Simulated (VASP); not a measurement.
# BiPt (P6_3/mmc) in VASP: a series of runs

The runs below take BiPt through single point, with PBEsol.

Program: VASP 6.6.1. These are calculated values, not measurements. Logs are shortened: lines on timing, memory, paths and dates and some standing lists are left out, and cuts for length are marked.

### 1 The cell of the first run

Symmetry: P6_3/mmc, No. 194, hexagonal system. Conventional cell: a = 4.362 Å, b = 4.362 Å, c = 5.488 Å, α = 90.00°, β = 90.00°, γ = 120.00°. Within 3.8 Å of Bi (site symmetry -6m2) lie 6 Pt at 2.87 Å and 6 Bi at 3.72 Å. Within 3.6 Å of Pt (site symmetry -3m) lie 2 Pt at 2.74 Å and 6 Bi at 2.87 Å.

### 2 Single point, PBEsol

Input file INCAR:

```
PREC     = Accurate       # precision mode
ENCUT    = 520            # plane-wave cutoff, eV
EDIFF    = 1E-7           # SCF threshold, eV
ISMEAR   = 0              # smearing method
SIGMA    = 0.1            # smearing width, eV
LREAL    = F              # projectors in reciprocal space
LASPH    = T              # aspherical terms in the spheres
NELM     = 80             # most SCF steps
ALGO     = Fast           # electronic algorithm
ISIF     = 2              # what is computed and relaxed
LWAVE    = F              # write WAVECAR
LCHARG   = T              # write CHGCAR
GGA      = PS             # functional
LELF     = T              # ELF
LVHAR    = T            
NBANDS   = 33             # bands
```

Input file KPOINTS:

```
regular mesh
0
Gamma
  12 12 8
```

Input file POSCAR:

```
BiPt
1.0
    4.3618976945      0.0000000000      0.0000000000
   -2.1809488473      3.7775142121      0.0000000000
    0.0000000000      0.0000000000      5.4876270073
Bi Pt
2 2
Direct
    0.3333333333      0.6666666667      0.2500000000
    0.6666666667      0.3333333333      0.7500000000
    0.0000000000      0.0000000000      0.0000000000
    0.0000000000      0.0000000000      0.5000000000
```

Potentials or basis: VASP PAW PBE potentials, release 64 (Bi_d, Pt).

The run is started by

```console
> cat potpaw_PBE.64/Bi_d/POTCAR potpaw_PBE.64/Pt/POTCAR > POTCAR
> mpirun -np 1 vasp_std > vasp.out
```

OUTCAR:

```text
PREC = Accurate
   ENCUT = 520
   EDIFF = 1E-7
   ISMEAR = 0
   LREAL = F
   LASPH = T
   NELM = 80
   ISIF = 2
   GGA = PS

 ion  position               nearest neighbor table
   1  0.333  0.667  0.250-   3 2.87   4 2.87   3 2.87   4 2.87   3 2.87   4 2.87   2 3.72   2 3.72
                             2 3.72   2 3.72   2 3.72   2 3.72
   2  0.667  0.333  0.750-   3 2.87   4 2.87   3 2.87   4 2.87   3 2.87   4 2.87   1 3.72   1 3.72
                             1 3.72   1 3.72   1 3.72   1 3.72
   3  0.000  0.000  0.000-   4 2.74   4 2.74   1 2.87   2 2.87   1 2.87   2 2.87   2 2.87   1 2.87

   4  0.000  0.000  0.500-   3 2.74   3 2.74   1 2.87   2 2.87   1 2.87   2 2.87   2 2.87   1 2.87

  LATTYP: Found a hexagonal cell.
 ALAT       =     4.3618976945
 C/A-ratio  =     1.2580824659

  Lattice vectors:

 A1 = (   4.3618976945,   0.0000000000,   0.0000000000)
 A2 = (  -2.1809488473,   3.7775142121,   0.0000000000)
 A3 = (   0.0000000000,   0.0000000000,   5.4876270073)

Analysis of symmetry for initial positions (statically):
=====================================================================
 Subroutine PRICEL returns:
 Original cell was already a primitive cell.

 Routine SETGRP: Setting up the symmetry group for a
 hexagonal supercell.

 Subroutine GETGRP returns: Found 24 space group operations
 (whereof 12 operations were pure point group operations)
 out of a pool of 24 trial point group operations.

The static configuration has the point symmetry D_3d.
 The point group associated with its full space group is D_6h.

Analysis of symmetry for dynamics (positions and initial velocities):
=====================================================================
 Subroutine PRICEL returns:
 Original cell was already a primitive cell.

 Routine SETGRP: Setting up the symmetry group for a
 hexagonal supercell.

 Subroutine GETGRP returns: Found 24 space group operations
 (whereof 12 operations were pure point group operations)
 out of a pool of 24 trial point group operations.

The dynamic configuration has the point symmetry D_3d.
 The point group associated with its full space group is D_6h.

 Subroutine INISYM returns: Found 24 space group operations
 (whereof 12 operations are pure point group operations),
 and found     1 'primitive' translations

----------------------------------------------------------------------------------------

                                     Primitive cell

  volume of cell :      90.4203

  direct lattice vectors                    reciprocal lattice vectors
     4.361897694  0.000000000  0.000000000     0.229258013  0.132362176  0.000000000
    -2.180948847  3.777514212  0.000000000     0.000000000  0.264724351  0.000000000
     0.000000000  0.000000000  5.487627007     0.000000000  0.000000000  0.182228129

  length of vectors
     4.361897694  4.361897694  5.487627007     0.264724351  0.264724351  0.182228129

  position of ions in fractional coordinates (direct lattice)
     0.333333333  0.666666667  0.250000000
     0.666666667  0.333333333  0.750000000
     0.000000000  0.000000000  0.000000000
     0.000000000  0.000000000  0.500000000

  ion indices of the primitive-cell ions
   primitive index   ion index
                 1           1
                 2           2
                 3           3
                 4           4

----------------------------------------------------------------------------------------

 KPOINTS: regular mesh

Automatic generation of k-mesh.
 Grid dimensions read from file:
 generate k-points for:   12   12    8

 Generating k-lattice:

  Cartesian coordinates                     Fractional coordinates (reciprocal lattice)
     0.019104834  0.011030181  0.000000000     0.083333333  0.000000000  0.000000000
     0.000000000  0.022060363  0.000000000     0.000000000  0.083333333  0.000000000
     0.000000000  0.000000000  0.022778516     0.000000000  0.000000000  0.125000000

  Length of vectors
     0.022060363  0.022060363  0.022778516

  Shift w.r.t. Gamma in fractional coordinates (k-lattice)
     0.000000000  0.000000000  0.000000000

 Subroutine IBZKPT returns following result:
 ===========================================

 Found     95 irreducible k-points:

 Following reciprocal coordinates:
            Coordinates               Weight
  0.000000  0.000000  0.000000      1.000000
  0.083333  0.000000  0.000000      6.000000
  0.166667  0.000000  0.000000      6.000000
  0.250000  0.000000  0.000000      6.000000
  0.333333  0.000000  0.000000      6.000000
  0.416667  0.000000  0.000000      6.000000
[... 16 lines left out ...]
  0.250000  0.000000  0.125000     12.000000
  0.333333  0.000000  0.125000     12.000000
 [... further k-points ...]
   k-points           NKPTS =     95   k-points in BZ     NKDIM =     95   number of bands    NBANDS=     33
   number of dos      NEDOS =    301   number of ions     NIONS =      4
   total plane-waves  NPLWV =  43008
   dimension x,y,z NGX =    32 NGY =   32 NGZ =   42
   dimension x,y,z NGXF=    64 NGYF=   64 NGZF=   84
   ions per type =               2   2
   NGX,Y,Z   is equivalent  to a cutoff of  12.20, 12.20, 12.72 a.u.
   NGXF,Y,Z  is equivalent  to a cutoff of  24.39, 24.39, 25.45 a.u.
 SYSTEM =  unknown system
   PREC   = accura    normal or accurate (medium, high low for compatibility)
   ISTART =      0    job   : 0-new  1-cont  2-samecut
   ICHARG =      2    charge: 1-file 2-atom 10-const
   ISPIN  =      1    spin polarized calculation?
   LNONCOLLINEAR =      F non collinear calculations
   LSORBIT =      F    spin-orbit coupling
   LASPH  =      T    aspherical Exc in radial PAW
   ENCUT  =  520.0 eV  38.22 Ry    6.18 a.u.   8.11  8.11 10.20*2*pi/ulx,y,z
   NELM   =     80;   NELMIN=  2; NELMDL= -5     # of ELM steps
   EDIFF  = 0.1E-06   stopping-criterion for ELM
   LREAL  =      F    real-space projection
   EDIFFG = 0.1E-05   stopping-criterion for IOM
   NSW    =      0    number of steps for IOM
   IBRION =     -1    ionic relax: 0-MD 1-quasi-New 2-CG
   NFREE  =      0    steps in history (QN), initial steepest desc. (CG)
   ISIF   =      2    stress and relaxation
   ISYM   =      2    0-nonsym 1-usesym 2-fastsym
   POTIM  = 0.5000    time-step for ionic-motion
   TEBEG  =    0.0;   TEEND  =   0.0 temperature during run
   PSTRESS=    0.0 pullay stress
   NELECT =      50.0000    total number of electrons
   NUPDOWN=      -1.0000    fix difference up-down
   EMIN   =  10.00;   EMAX   =-10.00  energy-range for DOS
   EFERMI =   0.00;   METHOD = LEGACY
   ISMEAR =     0;   SIGMA  =   0.10  broadening in eV -4-tet -1-fermi 0-gaus
   EFERMI_NEDOS =   21; number of points for ismear=-14 and -15
   IALGO  =     68    algorithm
   IMIX   =      4    mixing-type and parameters
     AMIX     =   0.40;   BMIX     =  1.00
     AMIX_MAG =   1.60;   BMIX_MAG =  1.00
  volume/ion in A,a.u.               =      22.61       152.55
  Fermi-wavevector in a.u.,A,eV,Ry     =   1.343722  2.539266 24.566529  1.805589
  Thomas-Fermi vector in A             =   2.471773
   LORBIT       =      0    0 simple, 1 ext, 2 COOP (PROOUT), +10 PAW based schemes
   GGA     = PS    functional components
   LHFCALC =     F    Hartree Fock is set to
   AEXX    =    0.0000 exact exchange contribution
   IVDW    =     0    specifies the selected vdW correction
   LEPSILON=     F    determine dielectric tensor
   LRPA    =     F    only Hartree local field effects (RPA)
 non-spin polarized calculation
 RMM-DIIS sequential band-by-band and
 Gauss-broadening in eV      SIGMA  =   0.10
  energy-cutoff  :      520.00
  volume of cell :       90.42
 maximum number of plane-waves:      2462
   NGX = 17   NGY = 17   NGZ = 21

 number of electron      49.9999996 magnetization

 Free energy of the ion-electron system (eV)
  ---------------------------------------------------
  ext. energy  EPLUGINS =         0.00000000
  ---------------------------------------------------
  free energy    TOTEN  =       -23.59943989 eV

  energy without entropy =      -23.59104360  energy(sigma->0) =      -23.59524174

 E-fermi :   9.0253     XC(G=0): -11.5199

 val. band max:        9.0203034076   @ k =   0.2500   0.0833   0.0000
 cond. band min:       9.0437076092   @ k =   0.3333   0.2500   0.1250
 fundamental gap:      0.0234042015
 Fermi energy:         9.0253329060

 k-point     1 :       0.0000    0.0000    0.0000
  band No.  band energies     occupation
      1     -13.8997      2.00000
      2     -13.8997      2.00000
      3     -13.8596      2.00000
      4     -13.8541      2.00000
      5     -13.8541      2.00000
      6     -13.8450      2.00000
[... 25 lines left out ...]
     32      14.7040      0.00000
     33      16.6676      0.00000

 k-point     2 :       0.0833    0.0000    0.0000
  band No.  band energies     occupation
      1     -13.8996      2.00000
      2     -13.8978      2.00000
      3     -13.8633      2.00000
      4     -13.8530      2.00000
      5     -13.8491      2.00000
      6     -13.8483      2.00000
[... 25 lines left out ...]
     32      15.0030      0.00000
     33      16.2221      0.00000

 k-point     3 :       0.1667    0.0000    0.0000
  band No.  band energies     occupation
      1     -13.8994      2.00000
      2     -13.8931      2.00000
      3     -13.8675      2.00000
      4     -13.8543      2.00000
      5     -13.8497      2.00000
      6     -13.8414      2.00000
[... 25 lines left out ...]
     32      15.1046      0.00000
     33      15.8165      0.00000

 k-point     4 :       0.2500    0.0000    0.0000
  band No.  band energies     occupation
      1     -13.8991      2.00000
      2     -13.8889      2.00000
      3     -13.8728      2.00000
      4     -13.8560      2.00000
      5     -13.8453      2.00000
      6     -13.8377      2.00000
[... 25 lines left out ...]
     32      15.4803      0.00000
     33      15.7133      0.00000

 k-point     5 :       0.3333    0.0000    0.0000
  band No.  band energies     occupation
      1     -13.8989      2.00000
      2     -13.8884      2.00000
      3     -13.8791      2.00000
      4     -13.8535      2.00000
      5     -13.8409      2.00000
      6     -13.8341      2.00000
[... 604 lines left out ...]
 k-point    22 :       0.1667    0.0000    0.1250
  band No.  band energies     occupation
      1     -13.8976      2.00000
      2     -13.8926      2.00000
      3     -13.8675      2.00000
      4     -13.8530      2.00000
      5     -13.8517      2.00000
      6     -13.8419      2.00000
[... 25 lines left out ...]
     32      15.3406      0.00000
     33      15.6978      0.00000

 k-point    23 :       0.2500    0.0000    0.1250
  band No.  band energies     occupation
      1     -13.8972      2.00000
      2     -13.8893      2.00000
      3     -13.8714      2.00000
      4     -13.8564      2.00000
      5     -13.8474      2.00000
      6     -13.8367      2.00000
[... 25 lines left out ...]
     32      15.7497      0.00000
     33      16.4506      0.00000

 k-point    24 :       0.3333    0.0000    0.1250
  band No.  band energies     occupation
      1     -13.8967      2.00000
      2     -13.8895      2.00000
      3     -13.8759      2.00000
      4     -13.8552      2.00000
      5     -13.8430      2.00000
      6     -13.8332      2.00000
[... 25 lines left out ...]
     32      15.6037      0.00000
     33      16.4811      0.00000

 [... further k-points ...]

------------------------ aborting loop because EDIFF is reached ----------------------------------------

  FORCE on cell =-STRESS in cart. coord.  units (eV):
  Direction    XX          YY          ZZ          XY          YZ          ZX
  --------------------------------------------------------------------------------------
  -------------------------------------------------------------------------------------
  Total       -0.0295363     -0.0295363     -0.0470023      0.0000000      0.0000000     -0.0000000
  in kB       -0.5233597     -0.5233597     -0.8328432      0.0000000      0.0000000     -0.0000000
  external PRESSURE =      -0.6265209 kB  Pullay stress =       0.0000000 kB

 VOLUME and BASIS-vectors are now :
 -----------------------------------------------------------------------------
  energy-cutoff  :      520.00
  volume of cell :       90.42
      direct lattice vectors                 reciprocal lattice vectors
     4.361897694  0.000000000  0.000000000     0.229258013  0.132362176  0.000000000
    -2.180948847  3.777514212  0.000000000     0.000000000  0.264724351  0.000000000
     0.000000000  0.000000000  5.487627007     0.000000000  0.000000000  0.182228129

 POSITION                                       TOTAL-FORCE (eV/Angst)
 -----------------------------------------------------------------------------------
     -0.00000      2.51834      1.37191         0.000000      0.000000      0.000000
      2.18095      1.25917      4.11572        -0.000000     -0.000000      0.000000
      0.00000      0.00000      0.00000         0.000000      0.000000      0.000000
      0.00000      0.00000      2.74381         0.000000      0.000000      0.000000
 -----------------------------------------------------------------------------------
    total drift:                                0.000000     -0.000000      0.000000

  FREE ENERGIE OF THE ION-ELECTRON SYSTEM (eV)
  ---------------------------------------------------
  free  energy   TOTEN  =       -23.5994398870 eV

  energy  without entropy=      -23.5910436027  energy(sigma->0) =      -23.59524174
```

It took 2.2 min on 1 thread of Intel Xeon 6975P-C (Granite Rapids), shared host; peak memory 0.37 GiB.

What came out:

| Property | Result |
| --- | --- |
| Free energy | -23.5994 eV |
| Pressure | -0.1 GPa |
| Band gap on the k mesh | zero (bands 25 and 26 overlap by 3.89 eV) |

Caveat: the PAW data sets were made with another functional, which shifts forces and pressure a little; spin-orbit coupling is left out, which moves the levels of the heavy elements.

### 3 Single point, PBEsol (23.28 Å³/atom)

This run uses another cell than the first one, of 23.28 Å³/atom.

Input file INCAR:

```
SYSTEM = BiPt
ALGO = Fast ; EDIFF = 1E-6
ENCUT = 520 ; GGA = PS
ISIF = 2 ; ISMEAR = 0
LASPH = .True. ; LCHARG = .False.
LREAL = .False. ; LWAVE = .False.
NBANDS = 33 ; NELM = 100
PREC = Accurate ; SIGMA = 0.1
```

Input file KPOINTS:

```
k-points
0
Gamma
  12 12 8
  0 0 0
```

Input file POSCAR:

```
BiPt
1.0
    4.4108473647      0.0000000000      0.0000000000
   -2.2054236824      3.8199058701      0.0000000000
    0.0000000000      0.0000000000      5.5274993612
Bi Pt
2 2
Direct
    0.3333333333      0.6666666667      0.2500000000
    0.6666666667      0.3333333333      0.7500000000
    0.0000000000      0.0000000000      0.0000000000
    0.0000000000      0.0000000000      0.5000000000
```

Potentials or basis: VASP PAW PBE potentials, release 64 (Bi_d, Pt).

The run is started by

```console
> cat potpaw_PBE.64/Bi_d/POTCAR potpaw_PBE.64/Pt/POTCAR > POTCAR
> mpirun -np 1 vasp_std > vasp.out
```

Wall time 2.5 min (1 thread of Intel Xeon 6975P-C (Granite Rapids), shared host); peak memory 0.4 GiB.

It converged, with:

| Property | Result |
| --- | --- |
| Free energy | -23.5708 eV |
| Pressure | -3.4 GPa |
| Band gap on the k mesh | zero (bands 25 and 26 overlap by 3.78 eV) |

Levels at points of the mesh, in eV from the Fermi level:
| k point | band 23 | band 24 | band 25 | band 26 | band 27 | band 28 |
| --- | --- | --- | --- | --- | --- | --- |
| (0.00, 0.00, 0.00) | 0.24 | 0.24 | 1.09 | 1.48 | 2.22 | 2.78 |
| (0.50, 0.00, 0.00) | -2.19 | -1.62 | -1.50 | -1.46 | 2.17 | 4.11 |
| (0.00, 0.00, 0.50) | -1.73 | -1.73 | 2.32 | 2.32 | 2.32 | 2.32 |
| (0.50, 0.00, 0.50) | -2.54 | -2.54 | 0.64 | 0.64 | 1.10 | 1.10 |

Caveat: the cell stands under tension; the PAW data sets were made with another functional, which shifts forces and pressure a little; spin-orbit coupling is left out, which moves the levels of the heavy elements.
